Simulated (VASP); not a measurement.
# K2NaAsF6 (I4/mmm) in VASP: single point with PBEsol

Aim: the single point of K2NaAsF6 with PBEsol.

All numbers are computed with VASP 6.6.1; they aren't measurements. Logs are shortened: lines on timing, memory, paths and dates and some standing lists are left out, and cuts for length are marked.

## Step 1: The cell of the first run

The typed cell holds 10 atoms: a = 6.036 Å, b = 6.036 Å, c = 6.036 Å, α = 60.00°, β = 60.00°, γ = 60.00°.

## Step 2: Single point, PBEsol

Input file INCAR:

```
SYSTEM = K2NaAsF6
PREC = Accurate
ENCUT = 520
EDIFF = 1E-7
ISMEAR = 0
SIGMA = 0.05
LREAL = .False.
LASPH = .True.
NELM = 100
ALGO = Normal
ISIF = 2
LWAVE = .False.
LCHARG = .False.
GGA = PS
NBANDS = 47
```

Input file KPOINTS:

```
Automatic mesh
0
Gamma
  6 6 6
  0 0 0
```

Input file POSCAR:

```
K2NaAsF6
1.0
    0.0000000000      4.2682902665      4.2682902665
    4.2682902665      0.0000000000      4.2682902665
    4.2682902665      4.2682902665      0.0000000000
K Na As F
2 1 1 6
Direct
    0.2499999844      0.2499999844      0.2499999844
    0.7499999532      0.7499999532      0.7499999532
    0.4999999688      0.4999999688      0.4999999688
    0.0000000000      0.0000000000      0.0000000000
    0.2398866844      0.2398866844      0.7601132532
    0.2391093239      0.7608906136      0.7608906136
    0.7601132532      0.7601132532      0.2398866844
    0.2391094411      0.7608904965      0.2391094411
    0.7608906136      0.2391093239      0.7608906136
    0.7608904965      0.2391094411      0.2391094411
```

Potentials or basis: VASP PAW PBE potentials, release 64 (K_sv, Na_pv, As, F).

Command:

```console
$ cat potpaw_PBE.64/K_sv/POTCAR potpaw_PBE.64/Na_pv/POTCAR potpaw_PBE.64/As/POTCAR potpaw_PBE.64/F/POTCAR > POTCAR
$ mpirun -np 1 vasp_std > vasp.out
```

OUTCAR:

```text
SYSTEM = K2NaAsF6
   PREC = Accurate
   ENCUT = 520
   EDIFF = 1E-7
   ISMEAR = 0
   LREAL = .False.
   LASPH = .True.
   NELM = 100
   ISIF = 2
   GGA = PS

 ion  position               nearest neighbor table
   1  0.250  0.250  0.250-
   2  0.750  0.750  0.750-
   3  0.500  0.500  0.500-   5 2.22   7 2.22   8 2.23  10 2.23   9 2.23   6 2.23
   4  0.000  0.000  0.000-   6 2.04   9 2.04   8 2.04  10 2.04   5 2.05   7 2.05
   5  0.240  0.240  0.760-   4 2.05   3 2.22
   6  0.239  0.761  0.761-   4 2.04   3 2.23
   7  0.760  0.760  0.240-   4 2.05   3 2.22
   8  0.239  0.761  0.239-   4 2.04   3 2.23
   9  0.761  0.239  0.761-   4 2.04   3 2.23
  10  0.761  0.239  0.239-   4 2.04   3 2.23

  LATTYP: Found a face centered cubic cell.
 ALAT       =     8.5365805330

  Lattice vectors:

 A1 = (   0.0000000000,   4.2682902665,   4.2682902665)
 A2 = (   4.2682902665,   0.0000000000,   4.2682902665)
 A3 = (   4.2682902665,   4.2682902665,   0.0000000000)

Analysis of symmetry for initial positions (statically):
=====================================================================
 Subroutine PRICEL returns:
 Original cell was already a primitive cell.

 Routine SETGRP: Setting up the symmetry group for a
 face centered cubic supercell.

 Subroutine GETGRP returns: Found 16 space group operations
 (whereof 16 operations were pure point group operations)
 out of a pool of 48 trial point group operations.

The static configuration has the point symmetry D_4h.

Analysis of symmetry for dynamics (positions and initial velocities):
=====================================================================
 Subroutine PRICEL returns:
 Original cell was already a primitive cell.

 Routine SETGRP: Setting up the symmetry group for a
 face centered cubic supercell.

 Subroutine GETGRP returns: Found 16 space group operations
 (whereof 16 operations were pure point group operations)
 out of a pool of 48 trial point group operations.

The dynamic configuration has the point symmetry D_4h.

 Subroutine INISYM returns: Found 16 space group operations
 (whereof 16 operations are pure point group operations),
 and found     1 'primitive' translations

----------------------------------------------------------------------------------------

                                     Primitive cell

  volume of cell :     155.5220

  direct lattice vectors                    reciprocal lattice vectors
     0.000000000  4.268290267  4.268290267    -0.117142923  0.117142923  0.117142923
     4.268290267  0.000000000  4.268290267     0.117142923 -0.117142923  0.117142923
     4.268290267  4.268290267  0.000000000     0.117142923  0.117142923 -0.117142923

  length of vectors
     6.036273983  6.036273983  6.036273983     0.202897495  0.202897495  0.202897495

  position of ions in fractional coordinates (direct lattice)
     0.249999984  0.249999984  0.249999984
     0.749999953  0.749999953  0.749999953
     0.499999969  0.499999969  0.499999969
     0.000000000  0.000000000  0.000000000
     0.239886684  0.239886684  0.760113253
     0.239109324  0.760890614  0.760890614
     0.760113253  0.760113253  0.239886684
     0.239109441  0.760890496  0.239109441
     0.760890614  0.239109324  0.760890614
     0.760890496  0.239109441  0.239109441

  ion indices of the primitive-cell ions
   primitive index   ion index
                 1           1
                 2           2
                 3           3
                 4           4
                 5           5
                 6           6
                 7           7
                 8           8
                 9           9
                10          10

----------------------------------------------------------------------------------------

 KPOINTS: Automatic mesh

Automatic generation of k-mesh.
 Grid dimensions read from file:
 generate k-points for:    6    6    6

 Generating k-lattice:

  Cartesian coordinates                     Fractional coordinates (reciprocal lattice)
    -0.019523821  0.019523821  0.019523821     0.166666667  0.000000000  0.000000000
     0.019523821 -0.019523821  0.019523821     0.000000000  0.166666667  0.000000000
     0.019523821  0.019523821 -0.019523821     0.000000000  0.000000000  0.166666667

  Length of vectors
     0.033816249  0.033816249  0.033816249

  Shift w.r.t. Gamma in fractional coordinates (k-lattice)
     0.000000000  0.000000000  0.000000000

 Subroutine IBZKPT returns following result:
 ===========================================

 Found     30 irreducible k-points:

 Following reciprocal coordinates:
            Coordinates               Weight
  0.000000  0.000000  0.000000      1.000000
  0.166667  0.000000  0.000000      8.000000
  0.333333  0.000000  0.000000      8.000000
  0.500000  0.000000  0.000000      4.000000
  0.166667  0.166667  0.000000      2.000000
  0.000000  0.166667  0.166667      4.000000
[... 16 lines left out ...]
  0.500000  0.333333  0.166667      8.000000
  0.166667  0.500000  0.333333      8.000000
 [... further k-points ...]
   k-points           NKPTS =     30   k-points in BZ     NKDIM =     30   number of bands    NBANDS=     47
   number of dos      NEDOS =    301   number of ions     NIONS =     10
   total plane-waves  NPLWV = 110592
   dimension x,y,z NGX =    48 NGY =   48 NGZ =   48
   dimension x,y,z NGXF=    96 NGYF=   96 NGZF=   96
   ions per type =               2   1   1   6
   NGX,Y,Z   is equivalent  to a cutoff of  13.22, 13.22, 13.22 a.u.
   NGXF,Y,Z  is equivalent  to a cutoff of  26.44, 26.44, 26.44 a.u.
 SYSTEM =  K2NaAsF6
   PREC   = accura    normal or accurate (medium, high low for compatibility)
   ISTART =      0    job   : 0-new  1-cont  2-samecut
   ICHARG =      2    charge: 1-file 2-atom 10-const
   ISPIN  =      1    spin polarized calculation?
   LNONCOLLINEAR =      F non collinear calculations
   LSORBIT =      F    spin-orbit coupling
   LASPH  =      T    aspherical Exc in radial PAW
   ENCUT  =  520.0 eV  38.22 Ry    6.18 a.u.  11.22 11.22 11.22*2*pi/ulx,y,z
   NELM   =    100;   NELMIN=  2; NELMDL= -5     # of ELM steps
   EDIFF  = 0.1E-06   stopping-criterion for ELM
   LREAL  =      F    real-space projection
   EDIFFG = 0.1E-05   stopping-criterion for IOM
   NSW    =      0    number of steps for IOM
   IBRION =     -1    ionic relax: 0-MD 1-quasi-New 2-CG
   NFREE  =      0    steps in history (QN), initial steepest desc. (CG)
   ISIF   =      2    stress and relaxation
   ISYM   =      2    0-nonsym 1-usesym 2-fastsym
   POTIM  = 0.5000    time-step for ionic-motion
   TEBEG  =    0.0;   TEEND  =   0.0 temperature during run
   PSTRESS=    0.0 pullay stress
   NELECT =      72.0000    total number of electrons
   NUPDOWN=      -1.0000    fix difference up-down
   EMIN   =  10.00;   EMAX   =-10.00  energy-range for DOS
   EFERMI =   0.00;   METHOD = LEGACY
   ISMEAR =     0;   SIGMA  =   0.05  broadening in eV -4-tet -1-fermi 0-gaus
   EFERMI_NEDOS =   21; number of points for ismear=-14 and -15
   IALGO  =     38    algorithm
   IMIX   =      4    mixing-type and parameters
     AMIX     =   0.40;   BMIX     =  1.00
     AMIX_MAG =   1.60;   BMIX_MAG =  1.00
  volume/ion in A,a.u.               =      15.55       104.95
  Fermi-wavevector in a.u.,A,eV,Ry     =   1.266451  2.393245 21.822358  1.603898
  Thomas-Fermi vector in A             =   2.399651
   LORBIT       =      0    0 simple, 1 ext, 2 COOP (PROOUT), +10 PAW based schemes
   GGA     = PS    functional components
   LHFCALC =     F    Hartree Fock is set to
   AEXX    =    0.0000 exact exchange contribution
   IVDW    =     0    specifies the selected vdW correction
   LEPSILON=     F    determine dielectric tensor
   LRPA    =     F    only Hartree local field effects (RPA)
 non-spin polarized calculation
 Gauss-broadening in eV      SIGMA  =   0.05
  energy-cutoff  :      520.00
  volume of cell :      155.52
 maximum number of plane-waves:      4279
 NGX is ok and might be reduce to    48
   NGX = 23   NGY = 23   NGZ = 23

 number of electron      71.9999990 magnetization

 Free energy of the ion-electron system (eV)
  ---------------------------------------------------
  ext. energy  EPLUGINS =         0.00000000
  ---------------------------------------------------
  free energy    TOTEN  =       -45.79183581 eV

  energy without entropy =      -45.79183581  energy(sigma->0) =      -45.79183581

 E-fermi :   0.2460     XC(G=0):  -9.0757

 val. band max:        0.0287542813   @ k =  -0.3333   0.5000   0.1667
 cond. band min:       4.4900656127   @ k =   0.5000   0.0000   0.0000
 fundamental gap:      4.4613113314
 Fermi energy:         0.2459775662

 k-point     1 :       0.0000    0.0000    0.0000
  band No.  band energies     occupation
      1     -28.3171      2.00000
      2     -28.2954      2.00000
      3     -22.3730      2.00000
      4     -21.9822      2.00000
      5     -21.9822      2.00000
      6     -21.9638      2.00000
[... 39 lines left out ...]
     46       9.2703      0.00000
     47       9.2729      0.00000

 k-point     2 :       0.1667    0.0000    0.0000
  band No.  band energies     occupation
      1     -28.3152      2.00000
      2     -28.2965      2.00000
      3     -22.3796      2.00000
      4     -21.9685      2.00000
      5     -21.9618      2.00000
      6     -21.9455      2.00000
[... 39 lines left out ...]
     46       9.4212      0.00000
     47       9.4614      0.00000

 k-point     3 :       0.3333    0.0000    0.0000
  band No.  band energies     occupation
      1     -28.3106      2.00000
      2     -28.2998      2.00000
      3     -22.3924      2.00000
      4     -21.9446      2.00000
      5     -21.9055      2.00000
      6     -21.8914      2.00000
[... 39 lines left out ...]
     46       9.2705      0.00000
     47       9.4827      0.00000

 k-point     4 :       0.5000    0.0000    0.0000
  band No.  band energies     occupation
      1     -28.3049      2.00000
      2     -28.3048      2.00000
      3     -22.3984      2.00000
      4     -21.9331      2.00000
      5     -21.8262      2.00000
      6     -21.8193      2.00000
[... 939 lines left out ...]
     46       9.4370      0.00000
     47       9.5647      0.00000

 k-point    23 :       0.5000    0.3333    0.1667
  band No.  band energies     occupation
      1     -28.3083      2.00000
      2     -28.3011      2.00000
      3     -22.3609      2.00000
      4     -21.9878      2.00000
      5     -21.9341      2.00000
      6     -21.8600      2.00000
[... 39 lines left out ...]
     46       9.2338      0.00000
     47       9.4677      0.00000

 k-point    24 :       0.1667    0.5000    0.3333
  band No.  band energies     occupation
      1     -28.3083      2.00000
      2     -28.3011      2.00000
      3     -22.3602      2.00000
      4     -21.9878      2.00000
      5     -21.9289      2.00000
      6     -21.8637      2.00000
[... 39 lines left out ...]
     46       9.2338      0.00000
     47       9.4740      0.00000

 [... further k-points ...]

------------------------ aborting loop because EDIFF is reached ----------------------------------------

  FORCE on cell =-STRESS in cart. coord.  units (eV):
  Direction    XX          YY          ZZ          XY          YZ          ZX
  --------------------------------------------------------------------------------------
  -------------------------------------------------------------------------------------
  Total       -0.0572594     -0.0572594     -0.1632109      0.0000000      0.0000000      0.0000000
  in kB       -0.5898830     -0.5898830     -1.6813881      0.0000000      0.0000000      0.0000000
  external PRESSURE =      -0.9537180 kB  Pullay stress =       0.0000000 kB

 VOLUME and BASIS-vectors are now :
 -----------------------------------------------------------------------------
  energy-cutoff  :      520.00
  volume of cell :      155.52
      direct lattice vectors                 reciprocal lattice vectors
     0.000000000  4.268290267  4.268290267    -0.117142923  0.117142923  0.117142923
     4.268290267  0.000000000  4.268290267     0.117142923 -0.117142923  0.117142923
     4.268290267  4.268290267  0.000000000     0.117142923  0.117142923 -0.117142923

 POSITION                                       TOTAL-FORCE (eV/Angst)
 -----------------------------------------------------------------------------------
      2.13415      2.13415      2.13415         0.000000      0.000000     -0.000000
      6.40244      6.40244      6.40244         0.000000      0.000000      0.000000
      4.26829      4.26829      4.26829         0.000000      0.000000     -0.000000
      0.00000      0.00000      0.00000         0.000000      0.000000     -0.000000
      4.26829      4.26829      2.04781         0.000000      0.000000     -0.029364
      6.49540      4.26829      4.26829        -0.028471      0.000000     -0.000000
      4.26829      4.26829      6.48877         0.000000      0.000000      0.029364
      4.26829      2.04118      4.26829         0.000000      0.028471     -0.000000
      4.26829      6.49540      4.26829         0.000000     -0.028471     -0.000000
      2.04118      4.26829      4.26829         0.028471      0.000000     -0.000000
 -----------------------------------------------------------------------------------
    total drift:                                0.001619      0.001619      0.003344

  FREE ENERGIE OF THE ION-ELECTRON SYSTEM (eV)
  ---------------------------------------------------
  free  energy   TOTEN  =       -45.7918358134 eV

  energy  without entropy=      -45.7918358134  energy(sigma->0) =      -45.79183581
```

Run time: 3.6 min. Hardware: 1 thread of Intel Xeon Platinum 8488C (Sapphire Rapids), shared host; peak memory 0.43 GiB.

What came out:

```
Free energy            : -45.7918 eV
Pressure               : -0.1 GPa
Largest force          : 0.029 eV/Å
Band gap on the k mesh : 4.46 eV (least direct gap 4.55 eV)
```

Forces in eV/Å, atoms in the order of the input:
```
K    0.000  0.000  0.000
K    0.000  0.000  0.000
Na   0.000  0.000  0.000
As   0.000  0.000  0.000
F    0.000  0.000 -0.029
F   -0.028  0.000  0.000
F    0.000  0.000  0.029
F    0.000  0.028  0.000
F    0.000 -0.028  0.000
F    0.028  0.000  0.000
```

Levels at points of the mesh, in eV from the valence-band top:
```tsv
k point	band 33	band 34	band 35	band 36	band 37	band 38	band 39	band 40
(0.00, 0.00, 0.00)	-2.51	-2.50	-2.50	-0.76	4.85	4.89	4.89	5.18
(0.50, 0.00, 0.00)	-2.72	-2.72	-2.66	-0.09	4.46	5.37	5.40	7.02
(0.50, 0.50, 0.00)	-2.97	-2.97	-2.52	-0.03	5.15	5.31	5.31	7.47
(0.00, 0.50, 0.50)	-2.98	-2.97	-2.51	-0.03	5.19	5.27	5.31	7.49
```

Caveat: the PAW data sets were made with another functional, which shifts forces and pressure a little. A k mesh can miss the band edges.
